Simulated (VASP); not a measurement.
# BaLiF3 (P4/mmm) in VASP: notebook

The runs below take BaLiF3 through single point, with r2SCAN.

All numbers are computed with VASP 6.6.1; they aren't measurements. Logs are shortened: lines on timing, memory, paths and dates and some standing lists are left out, and cuts for length are marked.

### Step 1. The cell of the first run

Symmetry: P4/mmm, No. 123, tetragonal system. Conventional cell: a = 4.062 Å, b = 4.062 Å, c = 3.934 Å, α = 90.00°, β = 90.00°, γ = 90.00°. Within 3.7 Å of Ba (site symmetry 4/mmm) lie 12 F at 2.83 to 2.87 Å and 8 Li at 3.48 Å. Li (site symmetry 4/mmm) has 6 F at 1.97 to 2.03 Å within 2.6 Å. F (site symmetry mmm) has 2 Li at 2.03 Å within 2.7 Å. Within 2.6 Å of F (site symmetry 4/mmm) lie 2 Li at 1.97 Å.

### Step 2. Single point, r2SCAN (biaxial strain in the a-b plane: +2.0 %)

The input, POSCAR:

```
BaLiF3
1.0
    4.0615322484      0.0000000000      0.0000000000
    0.0000000000      4.0615322484      0.0000000000
    0.0000000000      0.0000000000      3.9341116288
Ba Li F
1 1 3
Direct
    0.0000000000      0.0000000000      0.0000000000
    0.5000000000      0.5000000000      0.5000000000
    0.0000000000      0.5000000000      0.5000000000
    0.5000000000      0.5000000000      0.0000000000
    0.5000000000      0.0000000000      0.5000000000
```

The input, INCAR.step1:

```
SYSTEM = BaLiF3
PREC     = Accurate       ! precision mode
ENCUT    = 520            ! plane-wave cutoff, eV
ISMEAR   = 0              ! smearing method
SIGMA    = 0.02           ! smearing width, eV
LREAL    = .FALSE.        ! projectors in reciprocal space
LASPH    = .TRUE.         ! aspherical terms in the spheres
NELM     = 80             ! most SCF steps
NBANDS   = 25             ! bands
GGA      = PE             ! functional
ALGO     = Normal         ! electronic algorithm
EDIFF    = 1E-4           ! SCF threshold, eV
LWAVE    = .TRUE.         ! write WAVECAR
LCHARG   = .FALSE.        ! write CHGCAR
```

The input, INCAR.step2:

```
SYSTEM = BaLiF3
PREC     = Accurate       ! precision mode
ENCUT    = 520            ! plane-wave cutoff, eV
EDIFF    = 1E-6           ! SCF threshold, eV
ISMEAR   = 0              ! smearing method
SIGMA    = 0.02           ! smearing width, eV
LREAL    = .FALSE.        ! projectors in reciprocal space
LASPH    = .TRUE.         ! aspherical terms in the spheres
NELM     = 80             ! most SCF steps
ALGO     = Normal         ! electronic algorithm
ISIF     = 2              ! what is computed and relaxed
LWAVE    = .FALSE.        ! write WAVECAR
LCHARG   = .FALSE.        ! write CHGCAR
METAGGA  = R2SCAN         ! meta-GGA
LMIXTAU  = .TRUE.       
NBANDS   = 25             ! bands
ISTART   = 1
```

The input, KPOINTS:

```
regular mesh
0
G
  6 6 6
  0 0 0
```

Potentials or basis: VASP PAW PBE potentials, release 64 (Ba_sv, Li_sv, F).

On the command line:

```sh
$ cat potpaw_PBE.64/Ba_sv/POTCAR potpaw_PBE.64/Li_sv/POTCAR potpaw_PBE.64/F/POTCAR > POTCAR
$ cp INCAR.step1 INCAR
$ mpirun -np 1 vasp_std > vasp.out
$ cp INCAR.step2 INCAR
$ mpirun -np 1 vasp_std > vasp.out
```

OUTCAR:

```text
SYSTEM = BaLiF3
   PREC = Accurate
   ENCUT = 520
   EDIFF = 1E-6
   ISMEAR = 0
   LREAL = .FALSE.
   LASPH = .TRUE.
   NELM = 80
   ISIF = 2
   METAGGA = R2SCAN
   ISTART = 1

 ion  position               nearest neighbor table
   1  0.000  0.000  0.000-   3 2.83   5 2.83   3 2.83   5 2.83   3 2.83   3 2.83   5 2.83   5 2.83
                             4 2.87   4 2.87   4 2.87   4 2.87   2 3.48   2 3.48   2 3.48   2 3.48
   2  0.500  0.500  0.500-   4 1.97   4 1.97   5 2.03   3 2.03   5 2.03   3 2.03   1 3.48   1 3.48
                             1 3.48   1 3.48   1 3.48   1 3.48   1 3.48   1 3.48
   3  0.000  0.500  0.500-   2 2.03   2 2.03   1 2.83   1 2.83   1 2.83   1 2.83
   4  0.500  0.500  0.000-   2 1.97   2 1.97   1 2.87   1 2.87   1 2.87   1 2.87
   5  0.500  0.000  0.500-   2 2.03   2 2.03   1 2.83   1 2.83   1 2.83   1 2.83

  LATTYP: Found a simple tetragonal cell.
 ALAT       =     4.0615322484
 C/A-ratio  =     0.9686274510

  Lattice vectors:

 A1 = (   4.0615322484,   0.0000000000,   0.0000000000)
 A2 = (   0.0000000000,   4.0615322484,   0.0000000000)
 A3 = (   0.0000000000,   0.0000000000,   3.9341116288)

Analysis of symmetry for initial positions (statically):
=====================================================================
 Subroutine PRICEL returns:
 Original cell was already a primitive cell.

 Routine SETGRP: Setting up the symmetry group for a
 simple tetragonal supercell.

 Subroutine GETGRP returns: Found 16 space group operations
 (whereof 16 operations were pure point group operations)
 out of a pool of 16 trial point group operations.

The static configuration has the point symmetry D_4h.

Analysis of symmetry for dynamics (positions and initial velocities):
=====================================================================
 Subroutine PRICEL returns:
 Original cell was already a primitive cell.

 Routine SETGRP: Setting up the symmetry group for a
 simple tetragonal supercell.

 Subroutine GETGRP returns: Found 16 space group operations
 (whereof 16 operations were pure point group operations)
 out of a pool of 16 trial point group operations.

The dynamic configuration has the point symmetry D_4h.

 Subroutine INISYM returns: Found 16 space group operations
 (whereof 16 operations are pure point group operations),
 and found     1 'primitive' translations

----------------------------------------------------------------------------------------

                                     Primitive cell

  volume of cell :      64.8973

  direct lattice vectors                    reciprocal lattice vectors
     4.061532248  0.000000000  0.000000000     0.246212498  0.000000000  0.000000000
     0.000000000  4.061532248  0.000000000     0.000000000  0.246212498  0.000000000
     0.000000000  0.000000000  3.934111629     0.000000000  0.000000000  0.254186992

  length of vectors
     4.061532248  4.061532248  3.934111629     0.246212498  0.246212498  0.254186992

  position of ions in fractional coordinates (direct lattice)
     0.000000000  0.000000000  0.000000000
     0.500000000  0.500000000  0.500000000
     0.000000000  0.500000000  0.500000000
     0.500000000  0.500000000  0.000000000
     0.500000000  0.000000000  0.500000000

  ion indices of the primitive-cell ions
   primitive index   ion index
                 1           1
                 2           2
                 3           3
                 4           4
                 5           5

----------------------------------------------------------------------------------------

 KPOINTS: regular mesh

Automatic generation of k-mesh.
 Grid dimensions read from file:
 generate k-points for:    6    6    6

 Generating k-lattice:

  Cartesian coordinates                     Fractional coordinates (reciprocal lattice)
     0.041035416  0.000000000  0.000000000     0.166666667  0.000000000  0.000000000
     0.000000000  0.041035416  0.000000000     0.000000000  0.166666667  0.000000000
     0.000000000  0.000000000  0.042364499     0.000000000  0.000000000  0.166666667

[... 58 lines left out ...]
      5     -21.4796      2.00000
      6      -9.8593      2.00000
[... 17 lines left out ...]
     24      14.7675      0.00000
     25      16.7679      0.00000

 k-point     4 :       0.5000    0.0000    0.0000
  band No.  band energies     occupation
      1     -43.1687      2.00000
      2     -25.2041      2.00000
      3     -21.9789      2.00000
      4     -21.6959      2.00000
      5     -21.4801      2.00000
      6      -9.8445      2.00000
[... 17 lines left out ...]
     24      13.2576      0.00000
     25      15.3267      0.00000

 k-point     5 :       0.1667    0.1667    0.0000
  band No.  band energies     occupation
      1     -43.1693      2.00000
      2     -25.2858      2.00000
      3     -21.8773      2.00000
      4     -21.6475      2.00000
      5     -21.4894      2.00000
      6      -9.9398      2.00000
[... 17 lines left out ...]
     24      15.9066      0.00000
     25      16.0234      0.00000

 k-point     6 :       0.3333    0.1667    0.0000
  band No.  band energies     occupation
      1     -43.1687      2.00000
      2     -25.2148      2.00000
      3     -21.9193      2.00000
      4     -21.7053      2.00000
      5     -21.5052      2.00000
      6      -9.9390      2.00000
[... 17 lines left out ...]
     24      14.7398      0.00000
     25      16.0648      0.00000
[... 393 lines left out ...]
 k-point    21 :       0.0000    0.0000    0.3333
  band No.  band energies     occupation
      1     -43.1685      2.00000
      2     -25.2178      2.00000
      3     -21.9593      2.00000
      4     -21.5793      2.00000
      5     -21.5748      2.00000
      6      -9.9159      2.00000
[... 17 lines left out ...]
     24      15.0450      0.00000
     25      17.3102      0.00000

 k-point    22 :       0.1667    0.0000    0.3333
  band No.  band energies     occupation
      1     -43.1682      2.00000
      2     -25.1911      2.00000
      3     -21.9450      2.00000
      4     -21.6192      2.00000
      5     -21.5846      2.00000
      6     -10.0023      2.00000
[... 17 lines left out ...]
     24      14.9953      0.00000
     25      16.2901      0.00000

 k-point    23 :       0.3333    0.0000    0.3333
  band No.  band energies     occupation
      1     -43.1677      2.00000
      2     -25.1359      2.00000
      3     -21.9046      2.00000
      4     -21.7170      2.00000
      5     -21.6000      2.00000
      6     -10.1067      2.00000
[... 17 lines left out ...]
     24      14.5007      0.00000
     25      15.4048      0.00000

 k-point    24 :       0.5000    0.0000    0.3333
  band No.  band energies     occupation
      1     -43.1674      2.00000
      2     -25.1074      2.00000
      3     -21.8611      2.00000
      4     -21.7895      2.00000
      5     -21.6076      2.00000
      6     -10.1039      2.00000
[... 17 lines left out ...]
     24      13.0856      0.00000
     25      15.3945      0.00000

 [... further k-points ...]
[... 5 lines left out ...]
  --------------------------------------------------------------------------------------
  -------------------------------------------------------------------------------------
  Total       -0.9800500     -0.9800500      0.1740909      0.0000000     -0.0000000      0.0000000
  in kB      -24.1953735    -24.1953735      4.2979386      0.0000000     -0.0000000      0.0000000
  external PRESSURE =     -14.6976028 kB  Pullay stress =       0.0000000 kB

 VOLUME and BASIS-vectors are now :
 -----------------------------------------------------------------------------
  energy-cutoff  :      520.00
  volume of cell :       64.90
      direct lattice vectors                 reciprocal lattice vectors
     4.061532248  0.000000000  0.000000000     0.246212498  0.000000000  0.000000000
     0.000000000  4.061532248  0.000000000     0.000000000  0.246212498  0.000000000
     0.000000000  0.000000000  3.934111629     0.000000000  0.000000000  0.254186992

 POSITION                                       TOTAL-FORCE (eV/Angst)
 -----------------------------------------------------------------------------------
      0.00000      0.00000      0.00000         0.000000      0.000000      0.000000
      2.03077      2.03077      1.96706         0.000000      0.000000      0.000000
      0.00000      2.03077      1.96706         0.000000      0.000000      0.000000
      2.03077      2.03077      0.00000         0.000000      0.000000      0.000000
      2.03077      0.00000      1.96706         0.000000      0.000000      0.000000
 -----------------------------------------------------------------------------------
    total drift:                                0.000000      0.000000     -0.000000

  FREE ENERGIE OF THE ION-ELECTRON SYSTEM (eV)
  ---------------------------------------------------
  free  energy   TOTEN  =       -57.0561469924 eV

  energy  without entropy=      -57.0561469923  energy(sigma->0) =      -57.05614699
```

It took 3 min on 1 thread of AMD EPYC 9R45 (Zen 5), shared host; peak memory 0.17 GiB.

Results:

| Quantity | Value |
| --- | --- |
| Free energy | -57.0561 eV |
| Band gap on the k mesh | 7.11 eV, direct |

Levels at points of the mesh, in eV from the valence-band top:
| k point | band 15 | band 16 | band 17 | band 18 | band 19 | band 20 |
| --- | --- | --- | --- | --- | --- | --- |
| (0.00, 0.00, 0.00) | -0.02 | 0.00 | 0.00 | 7.11 | 7.43 | 9.00 |
| (0.50, 0.00, 0.00) | -0.77 | -0.47 | -0.34 | 8.48 | 9.24 | 10.99 |
| (0.50, 0.50, 0.00) | -0.58 | -0.31 | -0.29 | 9.46 | 9.52 | 11.59 |
| (0.00, 0.00, 0.50) | -0.69 | -0.54 | -0.54 | 8.91 | 9.40 | 10.89 |
| (0.50, 0.00, 0.50) | -0.62 | -0.19 | -0.11 | 9.51 | 9.89 | 11.31 |
| (0.50, 0.50, 0.50) | -0.15 | -0.07 | -0.07 | 8.74 | 8.74 | 8.77 |

Caveat: the cell differs from its parent crystal (biaxial strain in the a-b plane: +2.0 %); the cutoff is under 1.25 times the usual one of these potentials, so pressure, stress and relaxed cells hold a basis-set (Pulay) error; the PAW data sets were made with another functional, which shifts forces and pressure a little; spin-orbit coupling is left out, which moves the levels of the heavy elements. A k mesh can miss the band edges.

(Continued in part 2 of 2.)
